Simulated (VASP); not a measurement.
## YBrO under changes of volume

One of the cells (21.676 Å³/atom); the others are scaled copies at fixed shape and fractional positions:

```
CELL_PARAMETERS angstrom
3.86630 0.00000 0.00000
0.00000 3.86630 0.00000
0.00000 0.00000 8.70043
ATOMIC_POSITIONS crystal
Y 0.50000 0.00000 0.86981
Y 0.00000 0.50000 0.13019
Br 0.50000 0.00000 0.32122
Br 0.00000 0.50000 0.67878
O 0.50000 0.50000 0.00000
O 0.00000 0.00000 0.00000
```

The cell comes from a database or a generator and needn't be the stable form of this composition.

| Quantity | Value |
| --- | --- |
| Program | VASP 6.6.1 |
| Functional | PBE |
| Potentials or basis | VASP PAW PBE potentials, release 64 (Y_sv, Br, O) |
| Cutoff | 520 eV |
| k mesh | 7 × 7 × 3 |
| Occupations | fermi-dirac, width 0.05 eV |
| Spin | no spin polarisation |

```csv
volume (Å³/atom),energy over the lowest point (meV/atom),pressure (GPa),gap on the mesh (eV),largest force (eV/Å)
19.976,?,?,?,?
20.401,18.21,5.1,4.60,0.659
20.826,7.19,3.1,4.56,0.361
21.676,0.00,-0.4,4.48,0.170
22.101,2.89,-1.9,4.42,0.407
22.526,9.55,-3.2,4.34,0.627
```

Problem. What does the run at 19.976 Å³/atom give?

Solution. Energy over the lowest point 34.95 meV/atom; pressure 7.4 GPa; gap on the mesh 4.63 eV; largest force 0.981 eV/Å.

Worked out: A Birch-Murnaghan fit of order 3 (a polynomial in V^(-2/3)) to the other rows has its minimum at 21.59 Å³/atom with B0 = V·E''(V) = 82 GPa and B' = 4.2 at fixed shape and positions, which overstates the stiffness. It gives 34.90 meV/atom at 19.976 Å³/atom, against the run's 34.95, and -dE/dV = 7.4 GPa, against 7.4. 

Energies are extrapolated to zero smearing.

Caveats: an odd mesh through Γ misses points on the zone boundary, where band edges often lie; this functional lacks dispersion, which binds the layers, so the pressure and a relaxed spacing across them are unreliable. Spin-orbit coupling on Br, Y is left out.

Timing: 6 timed runs behind this (PBE equation of state; inputs of 6 atoms) took 47 to 60 s of wall time each (median 55 s), on one MPI rank of Intel Xeon 6975P-C (Granite Rapids). Launch command: `mpirun -np 1 vasp_std > vasp.out`. The hosts were shared, so the times are rough.
